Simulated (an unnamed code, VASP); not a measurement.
# Cross-check of Al2O3 (Corundum) between VASP and the unnamed code, part 2 of 3

Wanted: the spread between two codes on one cell, functional and k mesh. The cell is taken from a series of runs on this material, whose earlier steps may have relaxed, scaled, displaced or heated it; both programs get it as it stands.

VASP 6.6.1 and the unnamed code.

So far: The starting structure; the unnamed code: zone-centre phonons, PBE with D3(BJ).

### Step 3. VASP: zone-centre phonons, PBE with D3(BJ)

Level of this step: PBE with D3(BJ); plane waves and PAW (Al, O) (VASP).

The same cell, functional and mesh now go to VASP, with its own data sets.

Lines of VASP's logs that name or quote its potential files are left out.

Input file INCAR:

```
SYSTEM = Al2O3
PREC = Accurate
ENCUT = 600
EDIFF = 1E-08
NELM = 120
ISMEAR = 0
SIGMA = 0.01
LREAL = .FALSE.
ALGO = Normal
GGA = PE
IVDW = 12
NBANDS = 34
LORBIT = 11
LWAVE = .FALSE.
LCHARG = .FALSE.
ISIF = 2
IBRION = 6
NFREE = 2
POTIM = 0.015
NSW = 1
LASPH = .TRUE.
GGA_COMPAT = .FALSE.
EFERMI = MIDGAP
KPAR = 2
```

Input file POSCAR:

```
Al2O3
1.0
    2.3894828190      1.3795685487      4.3451897829
   -2.3894828190      1.3795685487      4.3451897829
    0.0000000000     -2.7591370975      4.3451897829
Al O
4 6
Direct
    0.3520740165      0.3520740165      0.3520740165
    0.1479259835      0.1479259835      0.1479259835
    0.6479259835      0.6479259835      0.6479259835
    0.8520740165      0.8520740165      0.8520740165
    0.5563856018      0.9436143982      0.2500000000
    0.2500000000      0.5563856018      0.9436143982
    0.9436143982      0.2500000000      0.5563856018
    0.4436143982      0.0563856018      0.7500000000
    0.7500000000      0.4436143982      0.0563856018
    0.0563856018      0.7500000000      0.4436143982
```

Input file KPOINTS:

```
Automatic mesh
0
Gamma
6 6 6
0 0 0
```

PAW data sets: Al and O (PBE family, release 64).

Run with:

```
mpirun -np 2 vasp_std
```

Log:

```text
[banner, memory and clock lines left out]
running    2 mpi-ranks, on    1 nodes
 distrk:  each k-point on    1 cores,    2 groups
 distr:  one band on    1 cores,    1 groups

 POSCAR found type information on POSCAR AlO
 POSCAR found :  2 types and      10 ions
 LDA part: xc-table for (Slater+PW92), standard interpolation
 POSCAR, INCAR and KPOINTS ok, starting setup
 FFT: planning ... GRIDC
 FFT: planning ... GRID_SOFT
 FFT: planning ... GRID
 WAVECAR not read
 entering main loop
       N       E                     dE             d eps       ncg     rms          rms(c)
DAV:   1     0.256229388910E+03    0.25623E+03   -0.27735E+04  2176   0.151E+03
DAV:   2    -0.683361809587E+02   -0.32457E+03   -0.31275E+03  2778   0.307E+02
DAV:   3    -0.827063571906E+02   -0.14370E+02   -0.14321E+02  2796   0.665E+01
DAV:   4    -0.828222454533E+02   -0.11589E+00   -0.11582E+00  2752   0.684E+00
DAV:   5    -0.828236427669E+02   -0.13973E-02   -0.13971E-02  2730   0.758E-01    0.175E+01
DAV:   6    -0.747445936424E+02    0.80790E+01   -0.29685E+01  2640   0.293E+01    0.597E+00
DAV:   7    -0.747859275310E+02   -0.41334E-01   -0.85744E-01  2684   0.464E+00    0.328E+00
DAV:   8    -0.748036656894E+02   -0.17738E-01   -0.86287E-02  2624   0.231E+00    0.686E-01
DAV:   9    -0.748076707348E+02   -0.40050E-02   -0.21263E-02  2768   0.806E-01    0.312E-01
DAV:  10    -0.748083276865E+02   -0.65695E-03   -0.80936E-04  2490   0.174E-01    0.724E-02
DAV:  11    -0.748082873028E+02    0.40384E-04   -0.37885E-04  2718   0.111E-01    0.227E-02
DAV:  12    -0.748082900588E+02   -0.27560E-05   -0.22172E-05  2562   0.286E-02    0.582E-03
DAV:  13    -0.748082895382E+02    0.52056E-06   -0.36699E-06  2734   0.107E-02    0.122E-03
DAV:  14    -0.748082894285E+02    0.10968E-06   -0.17917E-07  2480   0.261E-03    0.668E-04
DAV:  15    -0.748082894978E+02   -0.69310E-07   -0.78931E-09  2002   0.615E-04    0.299E-04
DAV:  16    -0.748082895332E+02   -0.35393E-07   -0.10194E-09  1466   0.200E-04    0.495E-05
DAV:  17    -0.748082895318E+02    0.13929E-08   -0.54502E-10  1352   0.128E-04
   1 F= -.77149590E+02 E0= -.77149590E+02  d E =0.000000E+00
[... from here on, the cycles between the ionic steps are left out ...]
   2 F= -.77147432E+02 E0= -.77147432E+02  d E =0.000000E+00
   3 F= -.77147401E+02 E0= -.77147401E+02  d E =0.000000E+00
   4 F= -.77147712E+02 E0= -.77147712E+02  d E =0.000000E+00
   5 F= -.77147424E+02 E0= -.77147424E+02  d E =0.000000E+00
   6 F= -.77147635E+02 E0= -.77147635E+02  d E =0.000000E+00
   7 F= -.77147576E+02 E0= -.77147576E+02  d E =0.000000E+00
   8 F= -.77147521E+02 E0= -.77147521E+02  d E =0.000000E+00
   9 F= -.77147521E+02 E0= -.77147521E+02  d E =0.000000E+00
  10 F= -.77147865E+02 E0= -.77147865E+02  d E =0.000000E+00
 Finite differences progress:
  Degree of freedom:   5/  5
  Displacement:        1/  2
  Total:               9/ 10
 bond charge predicted
       N       E                     dE             d eps       ncg     rms          rms(c)
DAV:   1    -0.748064159100E+02    0.14933E-03   -0.30579E+00  7736   0.998E+00    0.256E-01
DAV:   2    -0.748073795391E+02   -0.96363E-03   -0.31984E-02  9756   0.105E+00    0.139E-01
DAV:   3    -0.748065339770E+02    0.84556E-03   -0.20840E-03  9720   0.323E-01    0.343E-02
DAV:   4    -0.748065651637E+02   -0.31187E-04   -0.42313E-04  9468   0.112E-01    0.213E-02
DAV:   5    -0.748065650178E+02    0.14594E-06   -0.77662E-06  9598   0.190E-02    0.878E-03
DAV:   6    -0.748065651976E+02   -0.17976E-06   -0.14166E-06  9358   0.942E-03    0.153E-03
DAV:   7    -0.748065652480E+02   -0.50426E-07   -0.28706E-07  9492   0.334E-03    0.874E-04
DAV:   8    -0.748065652442E+02    0.37758E-08   -0.40803E-08  8650   0.179E-03
  11 F= -.77147865E+02 E0= -.77147865E+02  d E =0.000000E+00
 Finite differences progress:
  Degree of freedom:   5/  5
  Displacement:        2/  2
  Total:              10/ 10
```

Hardware: 2 MPI ranks of Intel Xeon 6975P-C (Granite Rapids), shared host.

From OUTCAR (step 3):

```text
ion  position               nearest neighbor table
   1  0.352  0.352  0.352-   9 1.86   8 1.86  10 1.86   7 1.98   6 1.98   5 1.98   2 2.66   3 2.80
                             3 2.80   3 2.80   2 3.23   2 3.23   2 3.23
   2  0.148  0.148  0.148-  10 1.86   8 1.86   9 1.86   6 1.98   7 1.98   5 1.98   1 2.66   4 2.80
                             4 2.80   4 2.80   1 3.23   1 3.23   1 3.23
   3  0.648  0.648  0.648-   6 1.86   5 1.86   7 1.86  10 1.98   9 1.98   8 1.98   4 2.66   1 2.80
                             1 2.80   1 2.80   4 3.23   4 3.23   4 3.23
   4  0.852  0.852  0.852-   7 1.86   5 1.86   6 1.86   9 1.98  10 1.98   8 1.98   3 2.66   2 2.80
                             2 2.80   2 2.80   3 3.23   3 3.23   3 3.23
   5  0.556  0.944  0.250-   3 1.86   4 1.86   1 1.98   2 1.98
   6  0.250  0.556  0.944-   3 1.86   4 1.86   2 1.98   1 1.98
   7  0.944  0.250  0.556-   4 1.86   3 1.86   1 1.98   2 1.98
   8  0.444  0.056  0.750-   1 1.86   2 1.86   3 1.98   4 1.98
   9  0.750  0.444  0.056-   1 1.86   2 1.86   4 1.98   3 1.98
  10  0.056  0.750  0.444-   2 1.86   1 1.86   3 1.98   4 1.98

  LATTYP: Found a trigonal (rhomboedric) cell.
 ALAT       =     5.1471848395
 COS(alpha) =     0.5689791379

 Subroutine GETGRP returns: Found 12 space group operations
 (whereof  6 operations were pure point group operations)

The static configuration has the point symmetry S_6 .
 The point group associated with its full space group is D_3d.

 Found     32 irreducible k-points:

   k-points           NKPTS =     32   k-points in BZ     NKDIM =     32   number of bands    NBANDS=     34

   dimension x,y,z NGX =    42 NGY =   42 NGZ =   42
   dimension x,y,z NGXF=    84 NGYF=   84 NGZF=   84

   ENCUT  =  600.0 eV  44.10 Ry    6.64 a.u.  10.28 10.28 10.28*2*pi/ulx,y,z

   NELECT =      48.0000    total number of electrons

 k-points in reciprocal lattice and weights: Automatic mesh
   0.00000000  0.00000000  0.00000000       0.005
   0.16666667  0.00000000 -0.00000000       0.028
   0.33333333  0.00000000 -0.00000000       0.028
   0.50000000 -0.00000000 -0.00000000       0.014
   0.16666667  0.16666667 -0.00000000       0.028
   0.33333333  0.16666667 -0.00000000       0.056
   0.50000000  0.16666667 -0.00000000       0.056
  -0.33333333  0.16666667  0.00000000       0.056
  -0.16666667  0.16666667  0.00000000       0.028
[...]
-0.33333333  0.50000000  0.33333333       0.028
   0.50000000  0.50000000  0.50000000       0.005

 Edisp (eV)   -2.34130

 average (electrostatic) potential at core
       1 -71.6353       2 -71.6096       3 -71.6344       4 -71.6108       5 -67.1605
       6 -67.1609       7 -67.1604       8 -67.1604       9 -67.1595      10 -67.1614

 E-fermi :   9.0574

 k-point     1 :       0.0000    0.0000    0.0000
  band No.  band energies     occupation
    ...
     20       5.5264      2.00000
     21       5.5364      2.00000
     22       5.9701      2.00000
     23       5.9740      2.00000
     24       6.0176      2.00000
     25      12.0971      0.00000
     26      15.0609      0.00000
     27      16.6205      0.00000
     28      17.4416      0.00000
     29      17.4546      0.00000
    ...

 k-point     2 :       0.1667    0.0000   -0.0000
  band No.  band energies     occupation
    ...
     20       5.1548      2.00000
     21       5.3442      2.00000
     22       5.6728      2.00000
     23       5.9364      2.00000
     24       5.9723      2.00000
     25      12.7291      0.00000
     26      15.5653      0.00000
     27      16.2044      0.00000
     28      17.1233      0.00000
     29      17.1683      0.00000
    ...

 k-point     3 :       0.3333    0.0000   -0.0000
  band No.  band energies     occupation
    ...
     20       4.6642      2.00000
     21       5.1869      2.00000
     22       5.4750      2.00000
     23       5.7952      2.00000
     24       5.8408      2.00000
     25      14.0443      0.00000
[...]
total drift:                               -0.000019     -0.000046      0.000016

  FREE ENERGIE OF THE ION-ELECTRON SYSTEM (eV)
  ---------------------------------------------------
  free  energy   TOTEN  =       -77.1478647674 eV

  energy  without entropy=      -77.1478647674  energy(sigma->0) =      -77.14786477

 Eigenvectors and eigenvalues of the dynamical matrix
 ----------------------------------------------------

   1 f  =   22.134491 THz   139.075112 2PiTHz  738.327162 cm-1    91.540860 meV
             X         Y         Z           dx          dy          dz
      0.000000 -0.000000  4.589485     0.000000   -0.000000   -0.061912
      0.000000 -0.000000  1.928299    -0.000000   -0.000000   -0.061912
      0.000000 -0.000000  8.446084    -0.000000    0.000000    0.061912
      0.000000 -0.000000 11.107270     0.000000    0.000000    0.061912
     -0.925277  1.379569  7.604082    -0.000000    0.230330   -0.333256
     -0.732103 -1.491097  7.604082    -0.199471   -0.115165   -0.333256
      1.657380  0.111529  7.604082     0.199471   -0.115165   -0.333256
      0.925277 -1.379569  5.431487     0.000000   -0.230330    0.333256
      0.732103  1.491097  5.431487     0.199471    0.115165    0.333256
     -1.657380 -0.111529  5.431487    -0.199471    0.115165    0.333256

   2 f  =   22.115575 THz   138.956258 2PiTHz  737.696187 cm-1    91.462629 meV
             X         Y         Z           dx          dy          dz
      0.000000 -0.000000  4.589485    -0.086621    0.072892   -0.000000
      0.000000 -0.000000  1.928299     0.086618    0.072895   -0.000000
      0.000000 -0.000000  8.446084     0.086621   -0.072892    0.000000
      0.000000 -0.000000 11.107270    -0.086618   -0.072895    0.000000
     -0.925277  1.379569  7.604082     0.000003    0.410054   -0.336817
     -0.732103 -1.491097  7.604082     0.258163   -0.037110    0.168403
      1.657380  0.111529  7.604082    -0.258172   -0.037102    0.168413
      0.925277 -1.379569  5.431487    -0.000003   -0.410054    0.336817
      0.732103  1.491097  5.431487    -0.258163    0.037110   -0.168403
     -1.657380 -0.111529  5.431487     0.258172    0.037102   -0.168413

   3 f  =   22.115575 THz   138.956258 2PiTHz  737.696187 cm-1    91.462629 meV
             X         Y         Z           dx          dy          dz
      0.000000 -0.000000  4.589485     0.072892    0.086621   -0.000000
      0.000000 -0.000000  1.928299     0.072895   -0.086618    0.000000
      0.000000 -0.000000  8.446084    -0.072892   -0.086621    0.000000
      0.000000 -0.000000 11.107270    -0.072895    0.086618   -0.000000
     -0.925277  1.379569  7.604082    -0.186159    0.000007   -0.000006
     -0.732103 -1.491097  7.604082     0.261005    0.258167    0.291695
      1.657380  0.111529  7.604082     0.260996   -0.258168   -0.291689
      0.925277 -1.379569  5.431487     0.186159   -0.000007    0.000006
      0.732103  1.491097  5.431487    -0.261005   -0.258167   -0.291695
     -1.657380 -0.111529  5.431487    -0.260996    0.258168    0.291689

   4 f  =   20.333249 THz   127.757571 2PiTHz  678.244177 cm-1    84.091523 meV
             X         Y         Z           dx          dy          dz
      0.000000 -0.000000  4.589485     0.000000    0.000000   -0.187579
      0.000000 -0.000000  1.928299     0.000000   -0.000000    0.187579
      0.000000 -0.000000  8.446084     0.000000    0.000000   -0.187579
      0.000000 -0.000000 11.107270     0.000000   -0.000000    0.187579
     -0.925277  1.379569  7.604082     0.378430    0.000000    0.000000
     -0.732103 -1.491097  7.604082    -0.189215    0.327730   -0.000000
      1.657380  0.111529  7.604082    -0.189215   -0.327730    0.000000
      0.925277 -1.379569  5.431487     0.378430    0.000000    0.000000
      0.732103  1.491097  5.431487    -0.189215    0.327730   -0.000000
     -1.657380 -0.111529  5.431487    -0.189215   -0.327730    0.000000

   5 f  =   18.854138 THz   118.464040 2PiTHz  628.906335 cm-1    77.974413 meV
             X         Y         Z           dx          dy          dz
      0.000000 -0.000000  4.589485     0.000000    0.000000    0.088420
      0.000000 -0.000000  1.928299     0.000000   -0.000000   -0.088420
      0.000000 -0.000000  8.446084    -0.000000   -0.000000   -0.088420
      0.000000 -0.000000 11.107270    -0.000000    0.000000    0.088420
     -0.925277  1.379569  7.604082     0.401814   -0.000000   -0.000000
     -0.732103 -1.491097  7.604082    -0.200907    0.347981    0.000000
      1.657380  0.111529  7.604082    -0.200907   -0.347981   -0.000000
      0.925277 -1.379569  5.431487    -0.401814   -0.000000   -0.000000
      0.732103  1.491097  5.431487     0.200907   -0.347981   -0.000000
     -1.657380 -0.111529  5.431487     0.200907    0.347981    0.000000

   6 f  =   18.609674 THz   116.928031 2PiTHz  620.751913 cm-1    76.963394 meV
             X         Y         Z           dx          dy          dz
      0.000000 -0.000000  4.589485    -0.090551   -0.103081   -0.000000
      0.000000 -0.000000  1.928299    -0.090312    0.103290    0.000000
      0.000000 -0.000000  8.446084    -0.090551   -0.103081   -0.000000
      0.000000 -0.000000 11.107270    -0.090312    0.103290    0.000000
     -0.925277  1.379569  7.604082    -0.305822   -0.000535    0.000033
     -0.732103 -1.491097  7.604082     0.270033    0.332823    0.024513
      1.657380  0.111529  7.604082     0.270802   -0.332560   -0.024546
      0.925277 -1.379569  5.431487    -0.305822   -0.000535    0.000033
      0.732103  1.491097  5.431487     0.270033    0.332823    0.024513
     -1.657380 -0.111529  5.431487     0.270802   -0.332560   -0.024546

   7 f  =   18.609674 THz   116.928031 2PiTHz  620.751913 cm-1    76.963394 meV
             X         Y         Z           dx          dy          dz
      0.000000 -0.000000  4.589485     0.103081   -0.090551   -0.000000
      0.000000 -0.000000  1.928299    -0.103290   -0.090312   -0.000000
      0.000000 -0.000000  8.446084     0.103081   -0.090551   -0.000000
      0.000000 -0.000000 11.107270    -0.103290   -0.090312   -0.000000
     -0.925277  1.379569  7.604082    -0.000354    0.462497   -0.028324
     -0.732103 -1.491097  7.604082     0.333004   -0.113357    0.014190
      1.657380  0.111529  7.604082    -0.332379   -0.114126    0.014134
      0.925277 -1.379569  5.431487    -0.000354    0.462497   -0.028324
      0.732103  1.491097  5.431487     0.333004   -0.113357    0.014190
     -1.657380 -0.111529  5.431487    -0.332379   -0.114126    0.014134

   8 f  =   17.671113 THz   111.030877 2PiTHz  589.444877 cm-1    73.081818 meV
             X         Y         Z           dx          dy          dz
      0.000000 -0.000000  4.589485     0.000000    0.000000   -0.463481
      0.000000 -0.000000  1.928299     0.000000   -0.000000    0.463481
      0.000000 -0.000000  8.446084     0.000000    0.000000   -0.463481
      0.000000 -0.000000 11.107270     0.000000   -0.000000    0.463481
     -0.925277  1.379569  7.604082    -0.153157    0.000000    0.000000
     -0.732103 -1.491097  7.604082     0.076579   -0.132638   -0.000000
      1.657380  0.111529  7.604082     0.076579    0.132638    0.000000
      0.925277 -1.379569  5.431487    -0.153157    0.000000    0.000000
      0.732103  1.491097  5.431487     0.076579   -0.132638   -0.000000
     -1.657380 -0.111529  5.431487     0.076579    0.132638    0.000000

   9 f  =   17.199943 THz   108.070432 2PiTHz  573.728357 cm-1    71.133218 meV
             X         Y         Z           dx          dy          dz
      0.000000 -0.000000  4.589485    -0.000000    0.000000   -0.173383
      0.000000 -0.000000  1.928299     0.000000    0.000000   -0.173383
      0.000000 -0.000000  8.446084    -0.000000    0.000000   -0.173383
      0.000000 -0.000000 11.107270     0.000000    0.000000   -0.173383
     -0.925277  1.379569  7.604082    -0.000000   -0.352277    0.150088
     -0.732103 -1.491097  7.604082     0.305081    0.176139    0.150088
      1.657380  0.111529  7.604082    -0.305081    0.176139    0.150088
      0.925277 -1.379569  5.431487    -0.000000   -0.352277    0.150088
      0.732103  1.491097  5.431487     0.305081    0.176139    0.150088
     -1.657380 -0.111529  5.431487    -0.305081    0.176139    0.150088
    [... 270 further lines ...]
      0.925277 -1.379569  5.431487     0.175252    0.218540   -0.000039
      0.732103  1.491097  5.431487     0.175188    0.218565    0.000047
     -1.657380 -0.111529  5.431487     0.175242    0.218609   -0.000008

 ELASTIC MODULI CONTR FROM IONIC RELAXATION (kBar)
 Direction    XX          YY          ZZ          XY          YZ          ZX
 --------------------------------------------------------------------------------
 XX        -371.2502    162.6135    137.2462      0.0000    124.4366     -0.0000
 YY         162.6135   -371.2502    137.2462     -0.0000   -124.4366      0.0000
 ZZ         137.2462    137.2462   -197.8982      0.0000      0.0000      0.0000
 XY           0.0000     -0.0000      0.0000   -266.9319     -0.0000    124.4366
 YZ         124.4366   -124.4366      0.0000     -0.0000   -148.7452      0.0000
 ZX          -0.0000      0.0000      0.0000    124.4366      0.0000   -148.7452
 --------------------------------------------------------------------------------

 total charge
# of ion       s       p       d       tot
------------------------------------------
    1        0.310   0.396   0.000   0.706
    2        0.310   0.396   0.000   0.706
    3        0.310   0.396   0.000   0.706
    4        0.310   0.396   0.000   0.706
    5        1.544   3.641   0.000   5.184
    6        1.544   3.641   0.000   5.184
    7        1.544   3.641   0.000   5.184
    8        1.544   3.641   0.000   5.184
    9        1.544   3.641   0.000   5.184
   10        1.544   3.641   0.000   5.184
--------------------------------------------------
tot         10.502  23.428   0.000  33.930
```

CONTCAR:

```
Al2O3
   1.00000000000000
     2.3894828189999999    1.3795685487000000    4.3451897829000004
    -2.3894828189999999    1.3795685487000000    4.3451897829000004
     0.0000000000000000   -2.7591370975000000    4.3451897829000004
  Al              O
     4     6
Direct
     0.3520740164999978    0.3520740164999978    0.3520740164999978
     0.1479259835000022    0.1479259835000022    0.1479259835000022
     0.6479259835000022    0.6479259835000022    0.6479259835000022
     0.8520740164999978    0.8520740164999978    0.8520740164999978
     0.5552349040744996    0.9424637004744950    0.2488493022745392
     0.2500000000000000    0.5563856018000024    0.9436143981999976
     0.9436143981999976    0.2500000000000000    0.5563856018000024
     0.4436143981999976    0.0563856018000024    0.7500000000000000
     0.7500000000000000    0.4436143981999976    0.0563856018000024
     0.0563856018000024    0.7500000000000000    0.4436143981999976
```

Levels, forces or a CONTCAR printed for this step are those of its last displaced cell, not of the structure at rest.

[end of part 2 of 3]

[Lines on the potential files, build, host, timing and source positions are cut from VASP's logs without a mark.]

[Logs are printed without paths, hosts, clocks, repeated set-up lines and the standing remarks that a program may print on its own settings, such as how far it seeks lower states.]

[Hosts, paths, dates, database ids (printed as entryN), source tags and the programs' standing remarks are cut or masked in the printed files.]

[VASP runs that did not converge can be left out without a line of their own.]
